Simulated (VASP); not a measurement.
# ZnCl2: GW quasiparticle gap, part 2 of 3

Aim: the quasiparticle gap of ZnCl2, and what it costs to get it. The cell has space group P4_2/nmc. The start is a cell from a database of measured crystal structures.

VASP 6.6.1, plane waves and PAW; the level of theory is named at each step.

So far. Step 2 (Relaxation): At LDA, with these data sets, the largest force is down to 3.5e-5 eV/Å.

The database entry behind the starting cell has ideal inner coordinates that were not refined, so it need not match the best structure at ambient conditions.

**3. Ground state**

This step: LDA; plane waves and PAW (Zn_sv_GW, Cl_GW) (VASP 6.6.1).

The orbitals come from a self-consistent LDA run with a tight EDIFF and a narrow smearing. KPOINTS_OPT adds the bands along a path, which shows whether the mesh holds the band edges.

INCAR

```
SYSTEM = ZnCl2
PREC = Accurate
ENCUT = 430
EDIFF = 1E-08
NELM = 100
ISMEAR = 0
SIGMA = 0.01
LREAL = .FALSE.
ALGO = Normal
GGA = CA
NBANDS = 42
LORBIT = 11
LWAVE = .TRUE.
LCHARG = .FALSE.
KPAR = 2
```

POSCAR

```
ZnCl2
1.0
    3.7000000000      0.0000000000      0.0000000000
    0.0000000000      3.7000000000      0.0000000000
    0.0000000000      0.0000000000     10.6700000000
Zn Cl
2 4
Direct
    0.0000000000      0.0000000000      0.0000000000
    0.5000000000      0.5000000000      0.5000000000
    0.0000000000      0.5000000000      0.1223474514
    0.0000000000      0.5000000000      0.6223474514
    0.5000000000      0.0000000000      0.3776525486
    0.5000000000      0.0000000000      0.8776525486
```

KPOINTS

```
Automatic mesh
0
Gamma
4 4 1
0 0 0
```

KPOINTS_OPT

```
Line mode
12
Line-mode
Reciprocal
  0.00000000   0.00000000   0.00000000 GAMMA
  0.00000000   0.50000000   0.00000000 X

  0.00000000   0.50000000   0.00000000 X
  0.50000000   0.50000000   0.00000000 M

  0.50000000   0.50000000   0.00000000 M
  0.00000000   0.00000000   0.00000000 GAMMA

  0.00000000   0.00000000   0.00000000 GAMMA
  0.00000000   0.00000000   0.50000000 Z

  0.00000000   0.00000000   0.50000000 Z
  0.00000000   0.50000000   0.50000000 R

  0.00000000   0.50000000   0.50000000 R
  0.50000000   0.50000000   0.50000000 A

  0.50000000   0.50000000   0.50000000 A
  0.00000000   0.00000000   0.50000000 Z

  0.00000000   0.50000000   0.00000000 X
  0.00000000   0.50000000   0.50000000 R

  0.50000000   0.50000000   0.00000000 M
  0.50000000   0.50000000   0.50000000 A
```

Potentials, in the order of the species: Zn_sv_GW and Cl_GW (LDA family, release 64).

On the command line:

```sh
> mpirun -np 8 vasp_std
```

Output:

```text
[banner, memory and clock lines left out]
running    8 mpi-ranks, on    1 nodes
 distrk:  each k-point on    4 cores,    2 groups
 distr:  one band on    1 cores,    4 groups

 POSCAR found type information on POSCAR ZnCl
 POSCAR found :  2 types and       6 ions
 [... a notice as in an earlier step ...]

 LDA part: xc-table for (Slater(with rela. corr.)+CA(PZ))
 , standard interpolation
|                                                                             |
|           W    W    AA    RRRRR   N    N  II  N    N   GGGG   !!!           |
|           W    W   A  A   R    R  NN   N  II  NN   N  G    G  !!!           |
|           W    W  A    A  R    R  N N  N  II  N N  N  G       !!!           |
|           W WW W  AAAAAA  RRRRR   N  N N  II  N  N N  G  GGG   !            |
|           WW  WW  A    A  R   R   N   NN  II  N   NN  G    G                |
|           W    W  A    A  R    R  N    N  II  N    N   GGGG   !!!           |
|                                                                             |
|     The number of bands has been changed from the values supplied in        |
|     The orbitals not found in the WAVECAR file will be initialized with     |
|     random numbers, which is usually adequate. For correlated               |
|     calculations, however, you should redo the groundstate calculation.     |
|     I found NBANDS = 42. Now, NBANDS = 44.                                  |
|                                                                             |

 POSCAR, INCAR and KPOINTS ok, starting setup
 FFT: planning ... GRIDC
 FFT: planning ... GRID_SOFT
 FFT: planning ... GRID
 WAVECAR not read
 entering main loop
       N       E                     dE             d eps       ncg     rms          rms(c)
DAV:   1     0.772188265242E+03    0.77219E+03   -0.35676E+04  1024   0.399E+03
DAV:   2     0.684379213430E+02   -0.70375E+03   -0.68171E+03  1000   0.110E+03
DAV:   3    -0.163178567276E+02   -0.84756E+02   -0.83906E+02  1048   0.389E+02
DAV:   4    -0.201975996384E+02   -0.38797E+01   -0.38598E+01   984   0.578E+01
DAV:   5    -0.203902848862E+02   -0.19269E+00   -0.19255E+00   920   0.201E+01    0.408E+00
DAV:   6    -0.194105814024E+02    0.97970E+00   -0.17893E+00  1008   0.150E+02    0.219E+00
DAV:   7    -0.193327391826E+02    0.77842E-01   -0.13317E+00   848   0.192E+01    0.105E+00
DAV:   8    -0.193183434947E+02    0.14396E-01   -0.53160E-02  1056   0.626E+00    0.555E-01
DAV:   9    -0.193135383281E+02    0.48052E-02   -0.18856E-02   896   0.197E+00    0.971E-02
DAV:  10    -0.193134208077E+02    0.11752E-03   -0.26369E-03  1040   0.165E+00    0.498E-02
DAV:  11    -0.193134383857E+02   -0.17578E-04   -0.24499E-04  1016   0.675E-01    0.836E-03
DAV:  12    -0.193134402563E+02   -0.18706E-05   -0.22087E-05   912   0.376E-02    0.526E-03
DAV:  13    -0.193134409298E+02   -0.67348E-06   -0.36594E-06  1000   0.103E-01    0.311E-03
DAV:  14    -0.193134406253E+02    0.30451E-06   -0.10189E-06   912   0.661E-02    0.954E-04
DAV:  15    -0.193134406149E+02    0.10363E-07   -0.25961E-07   760   0.158E-02    0.268E-04
DAV:  16    -0.193134406282E+02   -0.13362E-07   -0.11339E-07   536   0.247E-03    0.345E-04
DAV:  17    -0.193134406225E+02    0.57535E-08   -0.41546E-09   416   0.536E-03
   1 F= -.19313441E+02 E0= -.19313441E+02  d E =0.000000E+00
 Start KPOINTS_OPT (optional k-point list driver)
k-point batch [1-6\108]
       N       E                     dE             ncg
DAV:   1    -0.500911637095E+04   -0.67915E+04      992
DAV:   2    -0.963629252645E+04   -0.46272E+04     1032
DAV:   3    -0.101674380056E+05   -0.53115E+03     1056
DAV:   4    -0.101872404962E+05   -0.19802E+02      936
DAV:   5    -0.101883669107E+05   -0.11264E+01      944
DAV:   6    -0.101884712567E+05   -0.10435E+00      992
DAV:   7    -0.101884757621E+05   -0.45054E-02      928
DAV:   8    -0.101884771080E+05   -0.13460E-02      992
DAV:   9    -0.101884771600E+05   -0.51996E-04      920
DAV:  10    -0.101884771722E+05   -0.12121E-04      968
DAV:  11    -0.101884771729E+05   -0.73302E-06      768
DAV:  12    -0.101884771730E+05   -0.15718E-06      680
DAV:  13    -0.101884771731E+05   -0.10443E-07      544
DAV:  14    -0.101884771731E+05   -0.22519E-08      488
[...]
k-point batch [103-108\108]
       N       E                     dE             ncg
DAV:   1    -0.535887537120E+04   -0.19546E+05      932
DAV:   2    -0.973305125514E+04   -0.43742E+04      952
DAV:   3    -0.102608297355E+05   -0.52778E+03     1052
DAV:   4    -0.102826990125E+05   -0.21869E+02      932
DAV:   5    -0.102840242376E+05   -0.13252E+01      920
DAV:   6    -0.102841335229E+05   -0.10929E+00      976
DAV:   7    -0.102841390493E+05   -0.55264E-02      880
DAV:   8    -0.102841404080E+05   -0.13587E-02      976
DAV:   9    -0.102841404835E+05   -0.75445E-04      880
DAV:  10    -0.102841404984E+05   -0.14910E-04      976
DAV:  11    -0.102841404995E+05   -0.11428E-05      720
DAV:  12    -0.102841404998E+05   -0.23438E-06      704
DAV:  13    -0.102841404998E+05   -0.22119E-07      552
DAV:  14    -0.102841404998E+05   -0.18845E-08      432
 writing wavefunctions
```

The job ended after 52 s (8 MPI ranks of Intel Xeon Platinum 8488C (Sapphire Rapids), shared host; peak memory 1.5 GiB; 6.8 min of CPU time).

OUTCAR, selected parts (step 3):

```text
 Found      6 irreducible k-points:

   k-points           NKPTS =      6   k-points in BZ     NKDIM =      6   number of bands    NBANDS=     44

   dimension x,y,z NGX =    28 NGY =   28 NGZ =   72
   dimension x,y,z NGXF=    56 NGYF=   56 NGZF=  144

   ENCUT  =  430.0 eV  31.60 Ry    5.62 a.u.   6.26  6.26 18.04*2*pi/ulx,y,z

   NELECT =      68.0000    total number of electrons

 E-fermi :  -0.2373

 k-point     1 :       0.0000    0.0000    0.0000
  band No.  band energies     occupation
    ...
     30      -0.7622      2.00000
     31      -0.7622      2.00000
     32      -0.5624      2.00000
     33      -0.4748      2.00000
     34      -0.4748      2.00000
     35       3.1371      0.00000
     36       4.4127      0.00000
     37       4.9795      0.00000
     38       5.4384      0.00000
     39       7.8697      0.00000
    ...

 k-point     2 :       0.2500    0.0000    0.0000
  band No.  band energies     occupation
    ...
     30      -1.0662      2.00000
     31      -1.0016      2.00000
     32      -0.9499      2.00000
     33      -0.7309      2.00000
     34      -0.5285      2.00000
     35       4.2364      0.00000
     36       4.6465      0.00000
     37       6.4733      0.00000
     38       6.5431      0.00000
     39       7.6423      0.00000
    ...

  Total       -2.0521251     -2.0521251     -1.2569458      0.0000000      0.0000000      0.0000000
  in kB      -22.5084994    -22.5084994    -13.7866666      0.0000000      0.0000000      0.0000000
  external PRESSURE =     -19.6012218 kB  Pullay stress =       0.0000000 kB

  energy-cutoff  :      430.00
  volume of cell :      146.07
      direct lattice vectors                 reciprocal lattice vectors
     3.700000000  0.000000000  0.000000000     0.270270270  0.000000000  0.000000000
     0.000000000  3.700000000  0.000000000     0.000000000  0.270270270  0.000000000
     0.000000000  0.000000000 10.670000000     0.000000000  0.000000000  0.093720712

 POSITION                                       TOTAL-FORCE (eV/Angst)
 -----------------------------------------------------------------------------------
      0.00000      0.00000      0.00000         0.000000     -0.000000      0.000000
      1.85000      1.85000      5.33500        -0.000000     -0.000000      0.000000
      0.00000      1.85000      1.30545        -0.000000      0.000000     -0.004086
      0.00000      1.85000      6.64045        -0.000000      0.000000     -0.004086
      1.85000      0.00000      4.02955        -0.000000     -0.000000      0.004086
      1.85000      0.00000      9.36455        -0.000000      0.000000      0.004086
 -----------------------------------------------------------------------------------
    total drift:                                0.000000      0.000000      0.000000

  FREE ENERGIE OF THE ION-ELECTRON SYSTEM (eV)
  ---------------------------------------------------
  free  energy   TOTEN  =       -19.3134406225 eV

  energy  without entropy=      -19.3134406225  energy(sigma->0) =      -19.31344062

 total charge
# of ion       s       p       d       f       tot
--------------------------------------------------
    1        2.263   6.193   9.487   0.004  17.947
    2        2.263   6.193   9.487   0.004  17.947
    3        1.579   3.460   0.024   0.000   5.064
    4        1.579   3.460   0.024   0.000   5.064
    5        1.579   3.460   0.024   0.000   5.064
    6        1.579   3.460   0.024   0.000   5.064
--------------------------------------------------
tot         10.842  26.229  19.070   0.009  56.150

[... 3 parts as in an earlier step ...]

[... 7 further parts left out ...]
```

Numbers from this step:

```yaml
free_energy_toten: -19.31 eV
fermi_energy: -0.2373 eV
pressure: -1.960 GPa
least_gap_on_mesh_and_path: 3.612 eV
least_direct_gap_on_mesh_and_path: 3.612 eV
```

The highest empty bands on the path are converged less tightly, to about 0.1 eV. The electronic bands at the labelled points (eV, zero at the valence-band top; v1 is the highest filled band, c1 the lowest empty one):

| point | v4 | v3 | v2 | v1 | c1 | c2 | c3 | c4 |
| --- | --- | --- | --- | --- | --- | --- | --- | --- |
| Γ | -0.29 | -0.09 | 0.00 | 0.00 | 3.61 | 4.89 | 5.45 | 5.91 |
| 0.55 of the way | -0.54 | -0.52 | -0.25 | -0.06 | 4.81 | 5.13 | 7.12 | 7.14 |
| X | -0.55 | -0.55 | -0.20 | -0.20 | 5.09 | 5.09 | 8.10 | 8.10 |
| 0.55 of the way | -0.98 | -0.98 | -0.79 | -0.79 | 6.25 | 6.25 | 6.88 | 6.88 |
| M | -1.57 | -1.57 | -1.08 | -1.08 | 6.06 | 6.06 | 6.29 | 6.29 |
| 0.45 of the way | -1.08 | -0.72 | -0.57 | -0.41 | 5.99 | 6.07 | 7.50 | 7.56 |
| Γ | -0.29 | -0.09 | 0.00 | 0.00 | 3.61 | 4.89 | 5.45 | 5.91 |
| 0.45 of the way | -0.26 | -0.21 | -0.02 | -0.02 | 3.77 | 4.73 | 5.51 | 5.86 |
| Z | -0.20 | -0.20 | -0.07 | -0.07 | 4.25 | 4.25 | 5.68 | 5.68 |
| 0.55 of the way | -0.44 | -0.28 | -0.22 | -0.09 | 4.70 | 5.19 | 7.04 | 7.42 |
| R | -0.80 | -0.80 | -0.20 | -0.20 | 5.14 | 5.14 | 7.88 | 7.88 |
| 0.55 of the way | -1.07 | -1.07 | -0.75 | -0.75 | 6.18 | 6.18 | 7.03 | 7.03 |
| A | -1.52 | -1.52 | -1.13 | -1.13 | 6.34 | 6.34 | 6.62 | 6.62 |
| 0.55 of the way | -0.70 | -0.70 | -0.36 | -0.36 | 5.75 | 5.75 | 7.75 | 7.75 |
| Z | -0.20 | -0.20 | -0.07 | -0.07 | 4.25 | 4.25 | 5.68 | 5.68 |
| jump to X | -0.55 | -0.55 | -0.20 | -0.20 | 5.09 | 5.09 | 8.10 | 8.10 |
| 0.55 of the way | -0.66 | -0.66 | -0.20 | -0.20 | 5.12 | 5.12 | 7.97 | 7.97 |
| R | -0.80 | -0.80 | -0.20 | -0.20 | 5.14 | 5.14 | 7.88 | 7.88 |
| jump to M | -1.57 | -1.57 | -1.08 | -1.08 | 6.06 | 6.06 | 6.29 | 6.29 |
| 0.45 of the way | -1.55 | -1.55 | -1.10 | -1.10 | 6.19 | 6.19 | 6.31 | 6.31 |
| A | -1.52 | -1.52 | -1.13 | -1.13 | 6.34 | 6.34 | 6.62 | 6.62 |

Of the projections kept (Zn, Cl), the largest for each band there; the rest of the weight can lie on other orbitals:

| point | v4 | v3 | v2 | v1 | c1 | c2 | c3 | c4 |
| --- | --- | --- | --- | --- | --- | --- | --- | --- |
| Γ | Cl 0.88 | Cl 0.86 | Cl 0.90 | Cl 0.90 | Cl 0.61 | Cl 0.64 | Cl 0.52 | Cl 0.61 |
| X | Cl 0.88 | Cl 0.88 | Cl 0.96 | Cl 0.96 | Cl 0.53 | Cl 0.53 | Cl 0.82 | Cl 0.82 |
| M | Cl 0.81 | Cl 0.81 | Cl 0.99 | Cl 0.99 | Cl 0.64 | Cl 0.64 | Cl 0.56 | Cl 0.56 |
| Γ | Cl 0.88 | Cl 0.86 | Cl 0.90 | Cl 0.90 | Cl 0.61 | Cl 0.64 | Cl 0.52 | Cl 0.61 |
| Z | Cl 0.87 | Cl 0.87 | Cl 0.91 | Cl 0.91 | Cl 0.64 | Cl 0.64 | Cl 0.56 | Cl 0.56 |
| R | Cl 0.87 | Cl 0.87 | Cl 0.96 | Cl 0.96 | Cl 0.54 | Cl 0.54 | Cl 0.79 | Cl 0.79 |

The cell has a gap of 3.61 eV on mesh and path.

**4. Empty bands**

The next step needs empty bands that the ground-state run didn't converge, so the Hamiltonian is diagonalised exactly for NBANDS bands, in a single step. LOPTICS writes the k-derivatives of the orbitals (WAVEDER), which give the long-wavelength limit of the screening.

INCAR

```
SYSTEM = ZnCl2
PREC = Accurate
ENCUT = 430
ISMEAR = 0
SIGMA = 0.01
LREAL = .FALSE.
GGA = CA
NBANDS = 440
ALGO = Exact
NELM = 1
LWAVE = .TRUE.
LCHARG = .FALSE.
LOPTICS = .TRUE.
NEDOS = 1000
CSHIFT = 0.1
```

POSCAR is that of step 3.

KPOINTS is that of step 3.

On the command line:

```sh
> mpirun -np 8 vasp_std
```

Output:

```text
[banner, memory and clock lines left out]
running    8 mpi-ranks, on    1 nodes
 distrk:  each k-point on    8 cores,    1 groups
 distr:  one band on    1 cores,    8 groups

 POSCAR found type information on POSCAR ZnCl
 POSCAR found :  2 types and       6 ions
 [... a notice as in an earlier step ...]

 LDA part: xc-table for (Slater(with rela. corr.)+CA(PZ))
 , standard interpolation
 found WAVECAR, reading the header
  number of bands has changed, file:    44 present:   440
  trying to continue reading WAVECAR, but it might fail
 POSCAR, INCAR and KPOINTS ok, starting setup
 FFT: planning ... GRIDC
 FFT: planning ... GRID_SOFT
 FFT: planning ... GRID
 reading WAVECAR
 random initialization beyond band           44
 the WAVECAR file was read successfully
 initial charge from wavefunction
 entering main loop
       N       E                     dE             d eps       ncg     rms          rms(c)
DIA:   1    -0.193134406272E+02   -0.19313E+02    0.00000E+00     0   0.000E+00
   1 F= -.19313441E+02 E0= -.19313441E+02  d E =0.000000E+00
 writing wavefunctions
 optical routines
 imaginary and real dielectric function
 recalculating local potential from charge density
 direction            1
 direction            2
 direction            3
```

Elapsed: 32 s, on 8 MPI ranks; peak memory 2.9 GiB; 4.1 min of CPU time.

From OUTCAR (step 4):

```text
 Found      6 irreducible k-points:

   k-points           NKPTS =      6   k-points in BZ     NKDIM =      6   number of bands    NBANDS=    440

   NELECT =      68.0000    total number of electrons

 E-fermi :  -0.2614

 k-point     2 :       0.2500    0.0000    0.0000
  band No.  band energies     occupation
    ...
     30      -1.0662      2.00000
     31      -1.0015      2.00000
     32      -0.9499      2.00000
     33      -0.7309      2.00000
     34      -0.5285      2.00000
     35       4.2364      0.00000
     36       4.6466      0.00000
     37       6.4733      0.00000
     38       6.5431      0.00000
     39       7.6424      0.00000
    ...

 k-point     3 :       0.5000    0.0000    0.0000
  band No.  band energies     occupation
    ...
     30      -1.4846      2.00000
     31      -1.0280      2.00000
     32      -1.0280      2.00000
     33      -0.6700      2.00000
     34      -0.6700      2.00000
     35       4.6103      0.00000
     36       4.6103      0.00000
     37       7.6260      0.00000
     38       7.6260      0.00000
     39       8.1092      0.00000
    ...

  Total       -2.0390878     -2.0390878     -1.2441254      0.0000000      0.0000000      0.0000000
  in kB      -22.3655014    -22.3655014    -13.6460476      0.0000000      0.0000000      0.0000000
  external PRESSURE =     -19.4590168 kB  Pullay stress =       0.0000000 kB

 POSITION                                       TOTAL-FORCE (eV/Angst)
 -----------------------------------------------------------------------------------
      0.00000      0.00000      0.00000        -0.000000     -0.000000      0.000000
      1.85000      1.85000      5.33500         0.000000     -0.000000      0.000000
      0.00000      1.85000      1.30545        -0.000000      0.000000     -0.004015
      0.00000      1.85000      6.64045         0.000000     -0.000000     -0.004015
      1.85000      0.00000      4.02955         0.000000      0.000000      0.004015
      1.85000      0.00000      9.36455         0.000000      0.000000      0.004015
 -----------------------------------------------------------------------------------
    total drift:                                0.000000      0.000000      0.000000

  FREE ENERGIE OF THE ION-ELECTRON SYSTEM (eV)
  ---------------------------------------------------
  free  energy   TOTEN  =       -19.3134406272 eV

  energy  without entropy=      -19.3134406272  energy(sigma->0) =      -19.31344063

 plasma frequency squared (from intraband transitions) (eV^2)
  --------------------------------------------------------------------------------------
       0.000       0.000       0.000
       0.000       0.000       0.000
       0.000       0.000       0.000

[... 11 parts as in an earlier step ...]

[... 2 further parts left out ...]
```

The gap is read on the k-mesh alone, so it is an upper bound where the band edges lie off the mesh.

A gap read on the k-mesh alone can miss the band edges.

Numbers from this step:

- gap on the k-mesh: 3.612 eV
- least direct gap on the k-mesh: 3.612 eV

WAVECAR now holds 440 bands for 68 electrons. Its independent-particle dielectric tensor has xx, yy, zz = 3.8, 3.8, 3.6 on this mesh, which isn't tested for convergence in mesh or bands and lacks local fields.

[end of part 2 of 3]

[Lines on the potential files, build, host, timing and source positions are cut from VASP's logs without a mark.]

[Logs are printed without paths, hosts, clocks, repeated set-up lines and the standing remarks that a program may print on its own settings, such as how far it seeks lower states.]

[Hosts, paths, dates, database ids (printed as entryN), source tags and the programs' standing remarks are cut or masked in the printed files.]

[Pressures printed for these runs are not shown converged in the cutoff: they can be off by several GPa and have the wrong sign.]

[In band tables of VASP the shares of atoms and orbitals are scaled to a sum of 1 inside the atoms' spheres.]
